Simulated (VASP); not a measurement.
# SiGeC2: gap on the k-mesh against volume scale, fitted and tested on a withheld row

System: SiGeC2, 1 Ge, 1 Si and 2 C in the cell, space group R3m. It takes the structure of COD entry 1011031, SiC (space group 216 there), with some of its atoms replaced by other elements, volume scaled by an estimate. From the study “A VASP study of SiGeC2 (PW91): structure first, properties next”.

Method: PW91; plane waves and PAW (Ge_d, Si, C); invented cell; PW91; plane waves and PAW (Ge_d, Si, C); invented cell (VASP 6.6.1). Settings shared by all rows: PAW datasets (Ge_d, Si, C), PAW release PBE 64, 10×10×10 k-mesh, ENCUT 520 eV, ISMEAR -1, SIGMA 0.05 eV. Semilocal functionals usually underestimate gaps. Spin-orbit coupling is left out; it would split some degenerate bands. All values are for a static lattice at zero temperature.

Results; the value marked ? is withheld:

```csv
volume scale,gap on the k-mesh (eV)
0.94,1.4345
0.96,1.4490
0.98,1.4624
1,1.4747
1.02,?
1.04,1.4962
1.06,1.5054
```

Choose a law, fit it, and give the withheld gap on the k-mesh (volume scale = 1.02).

**Law.** While the same band edges bound the gap, it moves smoothly with the deformation; a parabola in u = ln(V/1) holds the slope and its change. In symbols, E_g = c0 + c1 u + c2 u², with gap on the k-mesh in eV.

**Fit.** Least squares on 6 rows gives c0 = 1.47469, c1 = 0.586978 and c2 = -1.01873.

```
volume scale          u  computed      fit  computed − fit
        0.94  -0.061875    1.4345  1.43447         0.00003
        0.96  -0.040822    1.4490  1.44903        -0.00003
        0.98  -0.020203    1.4624  1.46242        -0.00002
           1          0    1.4747  1.47469         0.00001
        1.04   0.039221    1.4962  1.49614         0.00006
        1.06   0.058269    1.5054  1.50543        -0.00003
```

The slope at u = 0 is 0.587 eV per unit of ln V, the volume deformation potential of the gap.

**Prediction.** At volume scale = 1.02, u = 0.019803, so the law predicts 1.48591 eV. The computed value is 1.4860 eV, 0.00009 above the prediction (under 0.1 % of it). The row lies between fitted rows, so this is an interpolation. The miss is 2.6 times the rms residual of the fit, 0.00003.

Measured cost of this study's runs, whether or not they are used above (VASP, SCF, PW91, SiGeC2, 4 atoms, k-mesh 10×10×10, cutoff 520 eV): 7 runs, 2.7 to 3.2 min each, on 2 MPI ranks of AMD EPYC 7R43 (Zen 3), shared host.

[Lines on the potential files, build, host, timing and source positions are cut from VASP's logs without a mark.]

[Logs are printed without paths, hosts, clocks, repeated set-up lines and the standing remarks that a program may print on its own settings, such as how far it seeks lower states.]

[Hosts, paths, dates, database ids (printed as entryN), source tags and the programs' standing remarks are cut or masked in the printed files.]

[A measured line is paired with the nearest computed mode of its activity, which favours agreement.]

[In band tables of VASP the shares of atoms and orbitals are scaled to a sum of 1 inside the atoms' spheres.]
